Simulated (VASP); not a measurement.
# Dynamics of TaN at finite temperature, part 2 of 3

Wanted: temperature and structure of TaN along a short trajectory. The start is a cell from a database of measured crystal structures.

VASP 6.6.1; PBE with D3(BJ); plane waves and PAW (Ta, N).

So far. Step 2 (Relax the host): The run ended after 4 ionic steps, 0.009 eV below its first step, once forces and stress met EDIFFG = -0.02.

## (3) Molecular dynamics

System of this step: TaN. The structure is hexagonal, space group P6/mmm (No. 191). The conventional cell has a = 5.220 Å, b = 5.220 Å, c = 2.909 Å, α = 90.00°, β = 90.00°, γ = 120.00°. Ta has 6 N at 2.09 Å nearest. Ta has 6 N at 2.61 Å and 2 Ta at 2.91 Å nearest. Nearest to N lie 6 Ta at 2.09 to 2.61 Å. Nearest to N lie 6 Ta at 2.09 to 2.61 Å. Farther neighbours and most contacts between anions are not listed.

Few k-points, a looser threshold and, at fixed cell, a modest cutoff make many steps affordable, at some cost in the accuracy of forces and more in that of pressure. The electronic smearing is set to the highest ionic temperature of the stage, and to no less than 300 K.

The input, INCAR:

```
SYSTEM = TaN
PREC = Normal
ENCUT = 340
EDIFF = 1E-04
NELM = 120
ISMEAR = -1
SIGMA = 0.1034
LREAL = Auto
ALGO = VeryFast
GGA = PE
IVDW = 12
NBANDS = 84
LWAVE = .FALSE.
LCHARG = .FALSE.
NCORE = 4
IBRION = 0
NSW = 210
POTIM = 1
TEBEG = 1200
TEEND = 1200
ISYM = 0
ISIF = 2
NELMIN = 4
MAXMIX = 40
NBLOCK = 1
RANDOM_SEED = 856559 0 0
NWRITE = 1
MDALGO = 2
SMASS = 1
```

The input, POSCAR:

```
TaN
1.0
   -2.6099918155      4.5206384318      2.9085641704
    5.2199836311      0.0000000000      2.9085641704
    5.2199836312      9.0412768636      0.0000000000
Ta N
12 12
Direct
    0.0833333333      0.4166666667      0.1250000000
    0.0833333333      0.4166666667      0.6250000000
    0.5833333333      0.9166666667      0.3750000000
    0.5833333333      0.9166666667      0.8750000000
    0.4166666667      0.0833333333      0.1250000000
    0.4166666667      0.0833333333      0.6250000000
    0.9166666667      0.5833333333      0.3750000000
    0.9166666667      0.5833333333      0.8750000000
    0.0000000000      0.0000000000      0.0000000000
    0.0000000000      0.0000000000      0.5000000000
    0.5000000000      0.5000000000      0.2500000000
    0.5000000000      0.5000000000      0.7500000000
    0.2500000000      0.7500000000      0.1250000000
    0.2500000000      0.7500000000      0.6250000000
    0.7500000000      0.2500000000      0.3750000000
    0.7500000000      0.2500000000      0.8750000000
    0.0000000000      0.0000000000      0.2500000000
    0.0000000000      0.0000000000      0.7500000000
    0.5000000000      0.5000000000      0.5000000000
    0.5000000000      0.5000000000      0.0000000000
    0.7500000000      0.2500000000      0.1250000000
    0.7500000000      0.2500000000      0.6250000000
    0.2500000000      0.7500000000      0.3750000000
    0.2500000000      0.7500000000      0.8750000000
```

The input, KPOINTS:

```
Automatic mesh
0
Gamma
2 2 2
0 0 0
```

The projector-augmented-wave data sets are Ta and N (PBE family, release 64).

The run is started by

```bash
$ mpirun -np 4 vasp_std
```

What it wrote:

```text
[banner, memory and clock lines left out]
running    4 mpi-ranks, on    1 nodes
 distrk:  each k-point on    4 cores,    1 groups
 distr:  one band on    4 cores,    1 groups

 POSCAR found type information on POSCAR TaN
 POSCAR found :  2 types and      24 ions
 LDA part: xc-table for (Slater+PW92), standard interpolation
 POSCAR, INCAR and KPOINTS ok, starting setup
 FFT: planning ... GRIDC
 FFT: planning ... GRID_SOFT
 FFT: planning ... GRID
 WAVECAR not read
 prediction of wavefunctions initialized - no I/O
 entering main loop
       N       E                     dE             d eps       ncg     rms          rms(c)
RMM:   1     0.885242638770E+03    0.88524E+03   -0.32680E+04   672   0.786E+02
RMM:   2     0.778463545083E+02   -0.80740E+03   -0.82951E+03   672   0.219E+02
RMM:   3    -0.167776705196E+03   -0.24562E+03   -0.24156E+03   672   0.123E+02
RMM:   4    -0.253954564571E+03   -0.86178E+02   -0.75281E+02   672   0.761E+01
RMM:   5    -0.283119088283E+03   -0.29165E+02   -0.26592E+02   672   0.405E+01
RMM:   6    -0.293964876641E+03   -0.10846E+02   -0.99499E+01   672   0.244E+01
RMM:   7    -0.298231076983E+03   -0.42662E+01   -0.40601E+01   672   0.137E+01
RMM:   8    -0.300131891662E+03   -0.19008E+01   -0.17997E+01   672   0.885E+00
RMM:   9    -0.301753274671E+03   -0.16214E+01   -0.15869E+01  1471   0.528E+00
RMM:  10    -0.302042930921E+03   -0.28966E+00   -0.27799E+00  1491   0.197E+00
RMM:  11    -0.302081987599E+03   -0.39057E-01   -0.32140E-01  1510   0.799E-01
RMM:  12    -0.302092976418E+03   -0.10989E-01   -0.10559E-01  1437   0.384E-01    0.934E+01
RMM:  13    -0.264129395261E+03    0.37964E+02   -0.21335E+02  2334   0.319E+01    0.425E+01
RMM:  14    -0.260817173962E+03    0.33122E+01   -0.14488E+01  2164   0.955E+00    0.205E+01
RMM:  15    -0.260015893169E+03    0.80128E+00   -0.26484E+00  1770   0.318E+00    0.191E+00
RMM:  16    -0.259995675436E+03    0.20218E-01   -0.14900E-01  1395   0.764E-01    0.101E+00
RMM:  17    -0.259994904877E+03    0.77056E-03   -0.42588E-02  1419   0.427E-01    0.417E-01
RMM:  18    -0.259993598467E+03    0.13064E-02   -0.11012E-02  1401   0.223E-01    0.169E-01
RMM:  19    -0.259993532151E+03    0.66316E-04   -0.45984E-03  1454   0.124E-01    0.689E-02
RMM:  20    -0.259993619259E+03   -0.87108E-04   -0.10442E-03  1248   0.586E-02    0.435E-02
RMM:  21    -0.259993584896E+03    0.34363E-04   -0.21551E-04   914   0.282E-02
      1 T=  1200. E= -.26693114E+03 F= -.27049862E+03 E0= -.27043923E+03  EK= 0.35675E+01 SP= 0.00E+00 SK= 0.00E+00
 bond charge predicted
       N       E                     dE             d eps       ncg     rms          rms(c)
RMM:   1    -0.259943184071E+03    0.50435E-01   -0.10026E+01  1344   0.108E+01    0.103E+00
RMM:   2    -0.259965570356E+03   -0.22386E-01   -0.30639E-01  1349   0.208E+00    0.430E-01
RMM:   3    -0.259970370479E+03   -0.48001E-02   -0.60099E-02  1468   0.540E-01    0.226E-01
RMM:   4    -0.259970814344E+03   -0.44386E-03   -0.93483E-03  1472   0.216E-01    0.824E-02
RMM:   5    -0.259970999612E+03   -0.18527E-03   -0.23230E-03  1395   0.967E-02    0.480E-02
RMM:   6    -0.259971009248E+03   -0.96361E-05   -0.28479E-04   991   0.404E-02
      2 T=  1192. E= -.26693129E+03 F= -.27047605E+03 E0= -.27041656E+03  EK= 0.35448E+01 SP= -.43E-06 SK= 0.27E-10
[... from here on, the cycles between the ionic steps are left out ...]
      4 T=  1137. E= -.26693086E+03 F= -.27031018E+03 E0= -.27025052E+03  EK= 0.33798E+01 SP= -.51E-03 SK= 0.16E-04
      7 T=   999. E= -.26692831E+03 F= -.26989001E+03 E0= -.26983014E+03  EK= 0.29689E+01 SP= -.81E-02 SK= 0.95E-03
     10 T=   899. E= -.26692619E+03 F= -.26956937E+03 E0= -.26950958E+03  EK= 0.26721E+01 SP= -.36E-01 SK= 0.72E-02
     13 T=   944. E= -.26692545E+03 F= -.26965970E+03 E0= -.26960053E+03  EK= 0.28067E+01 SP= -.94E-01 SK= 0.21E-01
     16 T=  1177. E= -.26692624E+03 F= -.27028039E+03 E0= -.27022224E+03  EK= 0.34986E+01 SP= -.18E+00 SK= 0.32E-01
     19 T=  1570. E= -.26692792E+03 F= -.27135693E+03 E0= -.27129960E+03  EK= 0.46676E+01 SP= -.26E+00 SK= 0.21E-01
     22 T=  2061. E= -.26693027E+03 F= -.27275285E+03 E0= -.27269539E+03  EK= 0.61259E+01 SP= -.30E+00 SK= 0.32E-03
     25 T=  2565. E= -.26693398E+03 F= -.27434785E+03 E0= -.27428923E+03  EK= 0.76268E+01 SP= -.26E+00 SK= 0.46E-01
     28 T=  2956. E= -.26693930E+03 F= -.27594748E+03 E0= -.27588695E+03  EK= 0.87877E+01 SP= -.74E-01 SK= 0.29E+00
     31 T=  3042. E= -.26694332E+03 F= -.27713283E+03 E0= -.27707060E+03  EK= 0.90448E+01 SP= 0.29E+00 SK= 0.85E+00
     34 T=  2660. E= -.26694251E+03 F= -.27732527E+03 E0= -.27726272E+03  EK= 0.79093E+01 SP= 0.84E+00 SK= 0.16E+01
     37 T=  1873. E= -.26693375E+03 F= -.27630684E+03 E0= -.27624463E+03  EK= 0.55676E+01 SP= 0.15E+01 SK= 0.23E+01
     40 T=  1066. E= -.26692473E+03 F= -.27482808E+03 E0= -.27476482E+03  EK= 0.31686E+01 SP= 0.23E+01 SK= 0.24E+01
     43 T=   684. E= -.26692467E+03 F= -.27421767E+03 E0= -.27415288E+03  EK= 0.20335E+01 SP= 0.31E+01 SK= 0.22E+01
     46 T=   810. E= -.26693217E+03 F= -.27502332E+03 E0= -.27495818E+03  EK= 0.24085E+01 SP= 0.38E+01 SK= 0.19E+01
     49 T=  1132. E= -.26693830E+03 F= -.27653394E+03 E0= -.27646910E+03  EK= 0.33658E+01 SP= 0.45E+01 SK= 0.18E+01
     52 T=  1303. E= -.26693762E+03 F= -.27773284E+03 E0= -.27766748E+03  EK= 0.38749E+01 SP= 0.51E+01 SK= 0.18E+01
     55 T=  1221. E= -.26693280E+03 F= -.27820689E+03 E0= -.27813980E+03  EK= 0.36313E+01 SP= 0.58E+01 SK= 0.19E+01
     58 T=   995. E= -.26692827E+03 F= -.27815733E+03 E0= -.27808861E+03  EK= 0.29578E+01 SP= 0.65E+01 SK= 0.18E+01
     61 T=   763. E= -.26692655E+03 F= -.27794487E+03 E0= -.27787639E+03  EK= 0.22686E+01 SP= 0.71E+01 SK= 0.16E+01
     64 T=   597. E= -.26692632E+03 F= -.27779491E+03 E0= -.27772847E+03  EK= 0.17757E+01 SP= 0.77E+01 SK= 0.14E+01
     67 T=   512. E= -.26692651E+03 F= -.27779240E+03 E0= -.27772851E+03  EK= 0.15219E+01 SP= 0.83E+01 SK= 0.11E+01
     70 T=   501. E= -.26692676E+03 F= -.27795860E+03 E0= -.27789681E+03  EK= 0.14881E+01 SP= 0.88E+01 SK= 0.79E+00
     73 T=   551. E= -.26692711E+03 F= -.27828543E+03 E0= -.27822486E+03  EK= 0.16380E+01 SP= 0.92E+01 SK= 0.56E+00
     76 T=   644. E= -.26692771E+03 F= -.27873110E+03 E0= -.27867082E+03  EK= 0.19145E+01 SP= 0.95E+01 SK= 0.39E+00
     79 T=   750. E= -.26692859E+03 F= -.27921178E+03 E0= -.27915108E+03  EK= 0.22298E+01 SP= 0.98E+01 SK= 0.27E+00
     82 T=   831. E= -.26692942E+03 F= -.27961022E+03 E0= -.27954894E+03  EK= 0.24707E+01 SP= 0.10E+02 SK= 0.19E+00
     85 T=   853. E= -.26692997E+03 F= -.27981478E+03 E0= -.27975333E+03  EK= 0.25345E+01 SP= 0.10E+02 SK= 0.13E+00
     88 T=   804. E= -.26692962E+03 F= -.27978339E+03 E0= -.27972244E+03  EK= 0.23907E+01 SP= 0.10E+02 SK= 0.82E-01
     91 T=   715. E= -.26692884E+03 F= -.27959396E+03 E0= -.27953405E+03  EK= 0.21251E+01 SP= 0.11E+02 SK= 0.38E-01
     94 T=   643. E= -.26692812E+03 F= -.27942030E+03 E0= -.27936164E+03  EK= 0.19119E+01 SP= 0.11E+02 SK= 0.76E-02
     97 T=   641. E= -.26692819E+03 F= -.27942123E+03 E0= -.27936363E+03  EK= 0.19052E+01 SP= 0.11E+02 SK= 0.89E-03
    100 T=   718. E= -.26692928E+03 F= -.27962820E+03 E0= -.27957109E+03  EK= 0.21353E+01 SP= 0.11E+02 SK= 0.19E-01
    103 T=   837. E= -.26693096E+03 F= -.27992363E+03 E0= -.27986621E+03  EK= 0.24888E+01 SP= 0.10E+02 SK= 0.51E-01
    106 T=   933. E= -.26693235E+03 F= -.28011293E+03 E0= -.28005447E+03  EK= 0.27730E+01 SP= 0.10E+02 SK= 0.84E-01
    109 T=   954. E= -.26693261E+03 F= -.28005175E+03 E0= -.27999211E+03  EK= 0.28364E+01 SP= 0.10E+02 SK= 0.12E+00
    112 T=   910. E= -.26693159E+03 F= -.27977810E+03 E0= -.27971798E+03  EK= 0.27067E+01 SP= 0.10E+02 SK= 0.16E+00
    115 T=   865. E= -.26693098E+03 F= -.27948436E+03 E0= -.27942501E+03  EK= 0.25706E+01 SP= 0.98E+01 SK= 0.21E+00
    118 T=   852. E= -.26693211E+03 F= -.27927022E+03 E0= -.27921298E+03  EK= 0.25316E+01 SP= 0.95E+01 SK= 0.28E+00
    121 T=   842. E= -.26693303E+03 F= -.27904168E+03 E0= -.27898731E+03  EK= 0.25022E+01 SP= 0.92E+01 SK= 0.36E+00
    124 T=   808. E= -.26693288E+03 F= -.27872102E+03 E0= -.27866944E+03  EK= 0.24022E+01 SP= 0.89E+01 SK= 0.46E+00
    127 T=   773. E= -.26693215E+03 F= -.27837926E+03 E0= -.27832952E+03  EK= 0.22979E+01 SP= 0.86E+01 SK= 0.59E+00
    130 T=   779. E= -.26693208E+03 F= -.27813841E+03 E0= -.27808912E+03  EK= 0.23167E+01 SP= 0.82E+01 SK= 0.73E+00
    133 T=   851. E= -.26693267E+03 F= -.27804973E+03 E0= -.27799950E+03  EK= 0.25287E+01 SP= 0.77E+01 SK= 0.88E+00
    136 T=   980. E= -.26693373E+03 F= -.27806998E+03 E0= -.27801770E+03  EK= 0.29142E+01 SP= 0.72E+01 SK= 0.99E+00
    139 T=  1138. E= -.26693572E+03 F= -.27809456E+03 E0= -.27803940E+03  EK= 0.33819E+01 SP= 0.67E+01 SK= 0.10E+01
    142 T=  1275. E= -.26693802E+03 F= -.27798885E+03 E0= -.27793042E+03  EK= 0.37893E+01 SP= 0.62E+01 SK= 0.10E+01
    145 T=  1338. E= -.26694030E+03 F= -.27762732E+03 E0= -.27756614E+03  EK= 0.39776E+01 SP= 0.57E+01 SK= 0.99E+00
    148 T=  1301. E= -.26694093E+03 F= -.27697499E+03 E0= -.27691184E+03  EK= 0.38672E+01 SP= 0.52E+01 SK= 0.94E+00
    151 T=  1203. E= -.26694002E+03 F= -.27618065E+03 E0= -.27611610E+03  EK= 0.35753E+01 SP= 0.47E+01 SK= 0.92E+00
    154 T=  1145. E= -.26693971E+03 F= -.27554280E+03 E0= -.27547757E+03  EK= 0.34032E+01 SP= 0.43E+01 SK= 0.93E+00
    157 T=  1205. E= -.26694225E+03 F= -.27525657E+03 E0= -.27519119E+03  EK= 0.35837E+01 SP= 0.38E+01 SK= 0.94E+00
    160 T=  1360. E= -.26694508E+03 F= -.27520589E+03 E0= -.27513992E+03  EK= 0.40433E+01 SP= 0.33E+01 SK= 0.91E+00
    163 T=  1599. E= -.26694277E+03 F= -.27534664E+03 E0= -.27527900E+03  EK= 0.47538E+01 SP= 0.28E+01 SK= 0.81E+00
    166 T=  2039. E= -.26694674E+03 F= -.27603119E+03 E0= -.27596294E+03  EK= 0.60628E+01 SP= 0.24E+01 SK= 0.60E+00
    169 T=  2513. E= -.26695919E+03 F= -.27682029E+03 E0= -.27675595E+03  EK= 0.74717E+01 SP= 0.21E+01 SK= 0.30E+00
    172 T=  2559. E= -.26696098E+03 F= -.27652947E+03 E0= -.27647087E+03  EK= 0.76089E+01 SP= 0.19E+01 SK= 0.65E-01
    175 T=  2105. E= -.26695294E+03 F= -.27504255E+03 E0= -.27498732E+03  EK= 0.62568E+01 SP= 0.18E+01 SK= 0.12E-03
    178 T=  1486. E= -.26694569E+03 F= -.27323791E+03 E0= -.27318390E+03  EK= 0.44168E+01 SP= 0.19E+01 SK= 0.13E-01
    181 T=  1036. E= -.26694405E+03 F= -.27196431E+03 E0= -.27191033E+03  EK= 0.30814E+01 SP= 0.19E+01 SK= 0.15E-01
    184 T=   874. E= -.26694619E+03 F= -.27152010E+03 E0= -.27146530E+03  EK= 0.25979E+01 SP= 0.20E+01 SK= 0.43E-02
    187 T=   925. E= -.26694921E+03 F= -.27168732E+03 E0= -.27163098E+03  EK= 0.27504E+01 SP= 0.20E+01 SK= 0.53E-06
    190 T=  1062. E= -.26695065E+03 F= -.27208528E+03 E0= -.27202701E+03  EK= 0.31565E+01 SP= 0.20E+01 SK= 0.18E-02
    193 T=  1225. E= -.26694979E+03 F= -.27254568E+03 E0= -.27248588E+03  EK= 0.36417E+01 SP= 0.20E+01 SK= 0.29E-02
    196 T=  1458. E= -.26694866E+03 F= -.27321499E+03 E0= -.27315435E+03  EK= 0.43360E+01 SP= 0.19E+01 SK= 0.67E-03
    199 T=  1815. E= -.26695044E+03 F= -.27428542E+03 E0= -.27422411E+03  EK= 0.53948E+01 SP= 0.19E+01 SK= 0.40E-02
    202 T=  2224. E= -.26695571E+03 F= -.27562987E+03 E0= -.27556723E+03  EK= 0.66121E+01 SP= 0.20E+01 SK= 0.55E-01
    205 T=  2479. E= -.26696086E+03 F= -.27674440E+03 E0= -.27667968E+03  EK= 0.73708E+01 SP= 0.22E+01 SK= 0.23E+00
    208 T=  2378. E= -.26696116E+03 F= -.27707114E+03 E0= -.27700498E+03  EK= 0.70695E+01 SP= 0.25E+01 SK= 0.55E+00
    209 T=  2256. E= -.26695957E+03 F= -.27696059E+03 E0= -.27689428E+03  EK= 0.67086E+01 SP= 0.26E+01 SK= 0.67E+00
Information: wavefunction orthogonal band   78  0.8948
Information: wavefunction orthogonal band   80  0.8715
Information: wavefunction orthogonal band   82  0.8786
Information: wavefunction orthogonal band   84  0.8918
Information: wavefunction orthogonal band   83  0.8757
Information: wavefunction orthogonal band   78  0.8760
Information: wavefunction orthogonal band   79  0.8928
 bond charge predicted
 prediction of wavefunctions
       N       E                     dE             d eps       ncg     rms          rms(c)
RMM:   1    -0.266234972018E+03    0.21432E+00   -0.23301E-01  1447   0.113E+00    0.642E-02
RMM:   2    -0.266240116623E+03   -0.51446E-02   -0.53233E-02  1563   0.501E-01    0.295E-02
RMM:   3    -0.266240766468E+03   -0.64985E-03   -0.66402E-03  1516   0.174E-01    0.192E-02
RMM:   4    -0.266240869151E+03   -0.10268E-03   -0.10618E-03  1203   0.705E-02    0.159E-02
RMM:   5    -0.266240886065E+03   -0.16914E-04   -0.19230E-04   906   0.275E-02
    210 T=  2100. E= -.26695750E+03 F= -.27675223E+03 E0= -.27668589E+03  EK= 0.62434E+01 SP= 0.28E+01 SK= 0.79E+00
Information: wavefunction orthogonal band   75  0.8761
Information: wavefunction orthogonal band   76  0.8982
Information: wavefunction orthogonal band   79  0.8890
Information: wavefunction orthogonal band   82  0.8791
Information: wavefunction orthogonal band   84  0.8907
Information: wavefunction orthogonal band   74  0.8897
Information: wavefunction orthogonal band   82  0.8991
Information: wavefunction orthogonal band   83  0.8690
Information: wavefunction orthogonal band   84  0.8715
Information: wavefunction orthogonal band   77  0.8848
 bond charge predicted
 prediction of wavefunctions
 wavefunctions rotated
```

Run time: 16 min. Hardware: 4 MPI ranks of Intel Xeon 6975P-C (Granite Rapids), shared host; peak memory 0.88 GiB.

[end of part 2 of 3]

[Lines on the potential files, build, host, timing and source positions are cut from VASP's logs without a mark.]

[Logs are printed without paths, hosts, clocks, repeated set-up lines and the standing remarks that a program may print on its own settings, such as how far it seeks lower states.]

[Hosts, paths, dates, database ids (printed as entryN), source tags and the programs' standing remarks are cut or masked in the printed files.]

[Runs that stopped without an error message from VASP are left out.]
